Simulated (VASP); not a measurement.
# Gap, carriers and strain in Ca2Ge (Fm-3m), part 6 of 9

Wanted: where the band edges of Ca2Ge lie, how heavy the carriers are and how strain moves the gap. The start is a computed cell from the Materials Project.

VASP 6.6.1, plane waves and PAW; the level of theory is named at each step.

So far, least gap on mesh and path (eV): step 3 (bands on a dense mesh, LDA) 0.545; step 5 (bands with spin-orbit coupling, LDA, spin-orbit coupling) 0.512; step 8 (bands on the mesh of the strain series, LDA) 0.545.

### 9. Strained cell, atoms relaxed, strain hydrostatic -0.5 %

Level of this step: LDA; plane waves and PAW (Ca_sv, Ge_d) (VASP).

Strain can move atoms inside the cell where symmetry leaves them free, so a relaxation comes before the gap is read.

Input file INCAR:

```
SYSTEM = Ca2Ge
PREC = Accurate
ENCUT = 410
EDIFF = 1E-06
NELM = 100
ISMEAR = 0
SIGMA = 0.02
LREAL = .FALSE.
ALGO = Normal
GGA = CA
NBANDS = 23
LORBIT = 11
LWAVE = .FALSE.
LCHARG = .FALSE.
KPAR = 4
IBRION = 2
NSW = 30
ISIF = 2
EDIFFG = -0.003
```

Input file POSCAR:

```
Ca2Ge
1.0
    0.0000000000      3.5757364750      3.5757364750
    3.5757364750      0.0000000000      3.5757364750
    3.5757364750      3.5757364750      0.0000000000
Ca Ge
2 1
Direct
    0.7500000000      0.7500000000      0.7500000000
    0.2500000000      0.2500000000      0.2500000000
    0.0000000000      0.0000000000      0.0000000000
```

Input file KPOINTS:

```
Automatic mesh
0
Gamma
8 8 8
0 0 0
```

PAW data sets: Ca_sv and Ge_d (LDA family, release 64).

Run with:

```console
mpirun -np 4 vasp_std
```

Output:

```text
[... set-up lines as in an earlier step ...]
 entering main loop
       N       E                     dE             d eps       ncg     rms          rms(c)
DAV:   1     0.295066781967E+03    0.29507E+03   -0.15388E+04  1468   0.202E+03
DAV:   2     0.216091409396E+02   -0.27346E+03   -0.26728E+03  1397   0.580E+02
DAV:   3    -0.808779788814E+01   -0.29697E+02   -0.29542E+02  1682   0.138E+02
DAV:   4    -0.121896776652E+02   -0.41019E+01   -0.40894E+01  2598   0.380E+01
DAV:   5    -0.122668650859E+02   -0.77187E-01   -0.77172E-01  1690   0.509E+00    0.564E+00
DAV:   6    -0.116650134937E+02    0.60185E+00   -0.12438E+00  1834   0.499E+00    0.297E+00
DAV:   7    -0.115531802273E+02    0.11183E+00   -0.42236E-01  1915   0.353E+00    0.780E-01
DAV:   8    -0.115486306653E+02    0.45496E-02   -0.58088E-02  1761   0.287E+00    0.146E-01
DAV:   9    -0.115483106574E+02    0.32001E-03   -0.10762E-02  1810   0.109E+00    0.119E-01
DAV:  10    -0.115481969111E+02    0.11375E-03   -0.25461E-03  1867   0.295E-01    0.299E-02
DAV:  11    -0.115481686646E+02    0.28247E-04   -0.15894E-04  1810   0.678E-02    0.105E-02
DAV:  12    -0.115481636924E+02    0.49722E-05   -0.38222E-05  1531   0.269E-02    0.295E-03
DAV:  13    -0.115481637818E+02   -0.89443E-07   -0.41434E-06  1775   0.200E-02
   1 F= -.11548164E+02 E0= -.11548164E+02  d E =-.115482E+02
 curvature:   0.00 expect dE= 0.000E+00 dE for cont linesearch  0.000E+00
 trial: gam= 0.00000 g(F)=  0.341E-48 g(S)=  0.000E+00 ort = 0.000E+00 (trialstep = 0.100E+01)
 search vector abs. value=  0.100E-09
 reached required accuracy - stopping structural energy minimisation
```

Run time: 28 s. Hardware: 4 MPI ranks of AMD EPYC 7R43, shared host; peak memory 0.64 GiB.

Parts of OUTCAR (step 9):

```text
   ENCUT  =  410.0 eV  30.13 Ry    5.49 a.u.   8.35  8.35  8.35*2*pi/ulx,y,z

   NELECT =      34.0000    total number of electrons

 E-fermi :   2.2625

 k-point     1 :       0.0000    0.0000    0.0000
  band No.  band energies     occupation
    ...
     13     -19.3320      2.00000
     14      -5.2556      2.00000
     15       1.6541      2.00000
     16       1.6541      2.00000
     17       1.6541      2.00000
     18       3.3133      0.00000
     19       3.8842      0.00000
     20       3.8842      0.00000
     21       7.0873      0.00000
     22       7.0873      0.00000
    ...

  Total       -1.2295267     -1.2295267     -1.2295267      0.0000000      0.0000000     -0.0000000
  in kB      -21.5437870    -21.5437870    -21.5437870      0.0000000      0.0000000     -0.0000000
  external PRESSURE =     -21.5437870 kB  Pullay stress =       0.0000000 kB

 POSITION                                       TOTAL-FORCE (eV/Angst)
 -----------------------------------------------------------------------------------
      5.36360      5.36360      5.36360        -0.000000     -0.000000      0.000000
      1.78787      1.78787      1.78787         0.000000      0.000000     -0.000000
      0.00000      0.00000      0.00000        -0.000000      0.000000      0.000000
 -----------------------------------------------------------------------------------
    total drift:                                0.000000      0.000000      0.000000

  FREE ENERGIE OF THE ION-ELECTRON SYSTEM (eV)
  ---------------------------------------------------
  free  energy   TOTEN  =       -11.5481637818 eV

  energy  without entropy=      -11.5481637818  energy(sigma->0) =      -11.54816378

[... 6 parts as in an earlier step ...]

[... 11 further parts left out ...]
```

The forces vanish from the start, and no atom moves.

This step gave:

| Property | Result |
| --- | --- |
| bands | 23 |
| free energy (TOTEN) | -11.55 eV |
| Fermi energy | 2.263 eV |
| pressure | -2.154 GPa |
| valence top at k | 0.5, 0.5, 0 |
| least direct gap at k | 0.5, 0.5, 0 |
| gap on the k-mesh | 0.5258 eV |
| least direct gap on the k-mesh | 0.5258 eV |

### 10. Bands of the strained cell, strain hydrostatic -0.5 %

The gap is read at the strained, relaxed geometry.

Edit INCAR of step 9 so:

```diff
@@ -10,3 +10,3 @@
 GGA = CA
-NBANDS = 23
+NBANDS = 30
 LORBIT = 11
@@ -15,5 +15,2 @@
 KPAR = 4
-IBRION = 2
-NSW = 30
 ISIF = 2
-EDIFFG = -0.003
```

POSCAR is that of step 9.

KPOINTS is that of step 9.

Input file KPOINTS_OPT:

```
Line mode
16
Line-mode
Reciprocal
  0.00000000   0.00000000   0.00000000 GAMMA
  0.50000000   0.00000000   0.50000000 X

  0.50000000   0.00000000   0.50000000 X
  0.50000000   0.25000000   0.75000000 W

  0.50000000   0.25000000   0.75000000 W
  0.37500000   0.37500000   0.75000000 K

  0.37500000   0.37500000   0.75000000 K
  0.00000000   0.00000000   0.00000000 GAMMA

  0.00000000   0.00000000   0.00000000 GAMMA
  0.50000000   0.50000000   0.50000000 L

  0.50000000   0.50000000   0.50000000 L
  0.62500000   0.25000000   0.62500000 U

  0.62500000   0.25000000   0.62500000 U
  0.50000000   0.25000000   0.75000000 W

  0.50000000   0.25000000   0.75000000 W
  0.50000000   0.50000000   0.50000000 L

  0.50000000   0.50000000   0.50000000 L
  0.37500000   0.37500000   0.75000000 K

  0.62500000   0.25000000   0.62500000 U
  0.50000000   0.00000000   0.50000000 X
```

Run with:

```console
mpirun -np 4 vasp_std
```

Output:

```text
[... set-up lines as in an earlier step ...]
 entering main loop
       N       E                     dE             d eps       ncg     rms          rms(c)
DAV:   1     0.314521754510E+03    0.31452E+03   -0.14408E+04  2050   0.156E+03
DAV:   2     0.282565144903E+02   -0.28627E+03   -0.27516E+03  1792   0.541E+02
DAV:   3    -0.747236219683E+01   -0.35729E+02   -0.35350E+02  2132   0.117E+02
DAV:   4    -0.122016397607E+02   -0.47293E+01   -0.46915E+01  3362   0.346E+01
DAV:   5    -0.122683350949E+02   -0.66695E-01   -0.66688E-01  2038   0.381E+00    0.558E+00
DAV:   6    -0.116675173065E+02    0.60082E+00   -0.55315E-01  2352   0.377E+00    0.288E+00
DAV:   7    -0.115541527389E+02    0.11336E+00   -0.26639E-01  2044   0.267E+00    0.851E-01
DAV:   8    -0.115488928132E+02    0.52599E-02   -0.45948E-02  2422   0.250E+00    0.160E-01
DAV:   9    -0.115481910356E+02    0.70178E-03   -0.46837E-03  2454   0.810E-01    0.998E-02
DAV:  10    -0.115482025423E+02   -0.11507E-04   -0.52199E-04  2098   0.166E-01    0.269E-02
DAV:  11    -0.115481702954E+02    0.32247E-04   -0.60000E-05  2124   0.473E-02    0.133E-02
DAV:  12    -0.115481636766E+02    0.66188E-05   -0.19329E-05  2178   0.339E-02    0.270E-03
DAV:  13    -0.115481637904E+02   -0.11384E-06   -0.18946E-06  1864   0.760E-03
   1 F= -.11548164E+02 E0= -.11548164E+02  d E =-.579386E-27
 Start KPOINTS_OPT (optional k-point list driver)
k-point batch [1-29\160]
       N       E                     dE             ncg
DAV:   1    -0.787446104013E+04   -0.26648E+05     2064
DAV:   2    -0.160109466642E+05   -0.81365E+04     1810
DAV:   3    -0.170989746596E+05   -0.10880E+04     2676
DAV:   4    -0.171727244160E+05   -0.73750E+02     2788
DAV:   5    -0.171744931416E+05   -0.17687E+01     2442
DAV:   6    -0.171745143754E+05   -0.21234E-01     2452
DAV:   7    -0.171745151787E+05   -0.80330E-03     2462
DAV:   8    -0.171745151987E+05   -0.19928E-04     2330
DAV:   9    -0.171745151990E+05   -0.31610E-06     1488
[...]
k-point batch [146-160\160]
       N       E                     dE             ncg
DAV:   1     0.714571937517E+04   -0.17424E+05     1054
DAV:   2     0.294320620447E+04   -0.42025E+04      912
DAV:   3     0.239863525415E+04   -0.54457E+03     1316
DAV:   4     0.235831811220E+04   -0.40317E+02     1524
DAV:   5     0.235726143600E+04   -0.10567E+01     1186
DAV:   6     0.235725049052E+04   -0.10945E-01     1248
DAV:   7     0.235725014082E+04   -0.34970E-03     1206
DAV:   8     0.235725012938E+04   -0.11444E-04     1292
DAV:   9     0.235725012920E+04   -0.17915E-06      710
```

Elapsed: 2 min, on 4 MPI ranks; peak memory 0.81 GiB; 8 min of CPU time.

Parts of OUTCAR (step 10):

```text
   NELECT =      34.0000    total number of electrons

 E-fermi :   2.2295

 k-point     1 :       0.0000    0.0000    0.0000
  band No.  band energies     occupation
    ...
     13     -19.3320      2.00000
     14      -5.2557      2.00000
     15       1.6540      2.00000
     16       1.6540      2.00000
     17       1.6540      2.00000
     18       3.3133      0.00000
     19       3.8843      0.00000
     20       3.8843      0.00000
     21       7.0873      0.00000
     22       7.0873      0.00000
    ...

  Total       -1.2251330     -1.2251330     -1.2251330      0.0000000      0.0000000      0.0000000
  in kB      -21.4667996    -21.4667996    -21.4667996      0.0000000      0.0000000      0.0000000
  external PRESSURE =     -21.4667996 kB  Pullay stress =       0.0000000 kB

 POSITION                                       TOTAL-FORCE (eV/Angst)
 -----------------------------------------------------------------------------------
      5.36360      5.36360      5.36360        -0.000000     -0.000000     -0.000000
      1.78787      1.78787      1.78787         0.000000      0.000000      0.000000
      0.00000      0.00000      0.00000        -0.000000     -0.000000     -0.000000
 -----------------------------------------------------------------------------------
    total drift:                                0.000000      0.000000      0.000000

  FREE ENERGIE OF THE ION-ELECTRON SYSTEM (eV)
  ---------------------------------------------------
  free  energy   TOTEN  =       -11.5481637904 eV

  energy  without entropy=      -11.5481637904  energy(sigma->0) =      -11.54816379

[... 9 parts as in an earlier step ...]

[... 8 further parts left out ...]
```

Numbers from this step:

| Quantity | Value |
| --- | --- |
| bands | 30 |
| Fermi energy | 2.229 eV |
| pressure | -2.147 GPa |
| least gap on mesh and path | 0.5258 eV |
| least direct gap on mesh and path | 0.5258 eV |
| valence top at k | 0.5, 0, 0.5 |
| least direct gap at k | 0.5, 0, 0.5 |

Electronic bands along the path, in eV, zero at the valence-band top; v1 is the highest filled band, c1 the lowest empty one:

| point | v4 | v3 | v2 | v1 | c1 | c2 | c3 | c4 |
| --- | --- | --- | --- | --- | --- | --- | --- | --- |
| Γ | -7.34 | -0.43 | -0.43 | -0.43 | 1.23 | 1.80 | 1.80 | 5.00 |
| 0.47 of the way | -7.02 | -1.50 | -0.23 | -0.23 | 1.55 | 2.06 | 3.03 | 3.33 |
| X | -6.60 | -2.01 | 0.00 | 0.00 | 0.53 | 1.66 | 2.45 | 3.84 |
| 0.47 of the way | -6.60 | -1.84 | -0.44 | -0.18 | 0.81 | 2.03 | 2.52 | 3.65 |
| W | -6.60 | -1.25 | -1.25 | -0.31 | 1.10 | 2.53 | 2.53 | 3.39 |
| 0.53 of the way | -6.61 | -1.54 | -0.98 | -0.17 | 1.04 | 2.39 | 2.62 | 3.32 |
| K | -6.61 | -1.62 | -0.93 | -0.01 | 0.95 | 2.33 | 2.65 | 3.28 |
| 0.53 of the way | -7.00 | -1.48 | -0.41 | -0.22 | 1.91 | 2.05 | 3.21 | 3.65 |
| Γ | -7.34 | -0.43 | -0.43 | -0.43 | 1.23 | 1.80 | 1.80 | 5.00 |
| 0.53 of the way | -7.04 | -1.50 | -0.24 | -0.24 | 2.02 | 2.02 | 2.81 | 3.72 |
| L | -6.77 | -1.97 | -0.09 | -0.09 | 2.40 | 2.40 | 2.57 | 2.92 |
| 0.53 of the way | -6.70 | -1.73 | -0.71 | -0.05 | 1.53 | 2.59 | 2.75 | 3.19 |
| U | -6.61 | -1.62 | -0.93 | -0.01 | 0.95 | 2.33 | 2.65 | 3.28 |
| 0.47 of the way | -6.61 | -1.54 | -0.98 | -0.17 | 1.04 | 2.39 | 2.62 | 3.32 |
| W | -6.60 | -1.25 | -1.25 | -0.31 | 1.10 | 2.53 | 2.53 | 3.39 |
| 0.47 of the way | -6.68 | -1.65 | -0.82 | -0.10 | 1.43 | 2.55 | 2.83 | 3.04 |
| L | -6.77 | -1.97 | -0.09 | -0.09 | 2.40 | 2.40 | 2.57 | 2.92 |
| 0.47 of the way | -6.71 | -1.78 | -0.60 | -0.06 | 1.65 | 2.55 | 2.80 | 3.23 |
| K | -6.61 | -1.62 | -0.93 | -0.01 | 0.95 | 2.33 | 2.65 | 3.28 |
| jump to U | -6.61 | -1.62 | -0.93 | -0.01 | 0.95 | 2.33 | 2.65 | 3.28 |
| 0.53 of the way | -6.60 | -1.93 | -0.33 | 0.00 | 0.67 | 1.87 | 2.49 | 3.70 |
| X | -6.60 | -2.01 | 0.00 | 0.00 | 0.53 | 1.66 | 2.45 | 3.84 |

Of the projections kept (Ca, Ge), the largest for each band there; the rest of the weight can lie on other orbitals:

| point | v4 | v3 | v2 | v1 | c1 | c2 | c3 | c4 |
| --- | --- | --- | --- | --- | --- | --- | --- | --- |
| Γ | Ge 0.94 | Ge 0.55 | Ge 0.55 | Ge 0.55 | Ge 0.74 | Ca 0.97 | Ca 0.97 | Ca 0.95 |
| X | Ge 0.94 | Ge 0.57 | Ge 0.76 | Ge 0.76 | Ca 0.94 | Ca 0.95 | Ca 1.00 | Ca 1.00 |
| W | Ge 0.94 | Ge 0.61 | Ge 0.61 | Ge 0.74 | Ca 0.74 | Ca 0.94 | Ca 0.94 | Ca 0.97 |
| K | Ge 0.94 | Ge 0.59 | Ge 0.66 | Ge 0.71 | Ca 0.87 | Ca 0.86 | Ca 0.99 | Ca 0.97 |
| Γ | Ge 0.94 | Ge 0.55 | Ge 0.55 | Ge 0.55 | Ge 0.74 | Ca 0.97 | Ca 0.97 | Ca 0.95 |
| L | Ge 0.94 | Ge 0.61 | Ge 0.63 | Ge 0.63 | Ca 0.96 | Ca 0.96 | Ca 0.74 | Ca 0.84 |

Between step 8 and this run (strain hydrostatic -0.5 %) the value for the least gap on mesh and path moves from 0.545 eV to 0.526 eV.

### 11. Strained cell, atoms relaxed, strain hydrostatic 0.5 %

Edit INCAR of step 10 so:

```diff
@@ -10,3 +10,3 @@
 GGA = CA
-NBANDS = 30
+NBANDS = 23
 LORBIT = 11
@@ -15,2 +15,5 @@
 KPAR = 4
+IBRION = 2
+NSW = 30
 ISIF = 2
+EDIFFG = -0.003
```

Input file POSCAR:

```
Ca2Ge
1.0
    0.0000000000      3.6116735250      3.6116735250
    3.6116735250      0.0000000000      3.6116735250
    3.6116735250      3.6116735250      0.0000000000
Ca Ge
2 1
Direct
    0.7500000000      0.7500000000      0.7500000000
    0.2500000000      0.2500000000      0.2500000000
    0.0000000000      0.0000000000      0.0000000000
```

KPOINTS is that of step 10.

Run with:

```console
mpirun -np 4 vasp_std
```

Output:

```text
[... set-up lines as in an earlier step ...]
 entering main loop
       N       E                     dE             d eps       ncg     rms          rms(c)
DAV:   1     0.297981137995E+03    0.29798E+03   -0.15556E+04  1481   0.201E+03
DAV:   2     0.216576876478E+02   -0.27632E+03   -0.26995E+03  1383   0.584E+02
DAV:   3    -0.786439013926E+01   -0.29522E+02   -0.29367E+02  1679   0.139E+02
DAV:   4    -0.121358162223E+02   -0.42714E+01   -0.42593E+01  2623   0.378E+01
[...]
DAV:  11    -0.115049367858E+02    0.22781E-04   -0.16952E-04  1881   0.666E-02    0.110E-02
DAV:  12    -0.115049334111E+02    0.33748E-05   -0.29265E-05  1612   0.249E-02    0.236E-03
DAV:  13    -0.115049333923E+02    0.18736E-07   -0.26561E-06  1523   0.151E-02
   1 F= -.11504933E+02 E0= -.11504933E+02  d E =-.115049E+02
[...]
reached required accuracy - stopping structural energy minimisation
```

Wall time 26 s (4 MPI ranks); peak memory 0.67 GiB; 1.7 min of CPU time.

Parts of OUTCAR (step 11):

```text
  Total       -1.8084793     -1.8084793     -1.8084793      0.0000000      0.0000000      0.0000000
  in kB      -30.7516668    -30.7516668    -30.7516668      0.0000000      0.0000000      0.0000000
  external PRESSURE =     -30.7516668 kB  Pullay stress =       0.0000000 kB

 POSITION                                       TOTAL-FORCE (eV/Angst)
 -----------------------------------------------------------------------------------
      5.41751      5.41751      5.41751         0.000000      0.000000      0.000000
      1.80584      1.80584      1.80584        -0.000000     -0.000000     -0.000000
      0.00000      0.00000      0.00000         0.000000     -0.000000      0.000000
 -----------------------------------------------------------------------------------
    total drift:                                0.000000      0.000000      0.000000

  FREE ENERGIE OF THE ION-ELECTRON SYSTEM (eV)
  ---------------------------------------------------
  free  energy   TOTEN  =       -11.5049333923 eV

  energy  without entropy=      -11.5049333923  energy(sigma->0) =      -11.50493339

[... 2 parts as in an earlier step ...]

[... 2 further parts left out ...]
[key lines of the parts left out:]
E-fermi :   2.1497
```

The forces vanish from the start, and no atom moves.

[end of part 6 of 9]

[Lines on the potential files, build, host, timing and source positions are cut from VASP's logs without a mark.]

[Logs are printed without paths, hosts, clocks, repeated set-up lines and the standing remarks that a program may print on its own settings, such as how far it seeks lower states.]

[Hosts, paths, dates, database ids (printed as entryN), source tags and the programs' standing remarks are cut or masked in the printed files.]

[In band tables of VASP the shares of atoms and orbitals are scaled to a sum of 1 inside the atoms' spheres.]

[Gaps and slopes under strain along one axis are those of the sampled path and mesh points; where strain splits equal valleys, another of them can be the edge.]
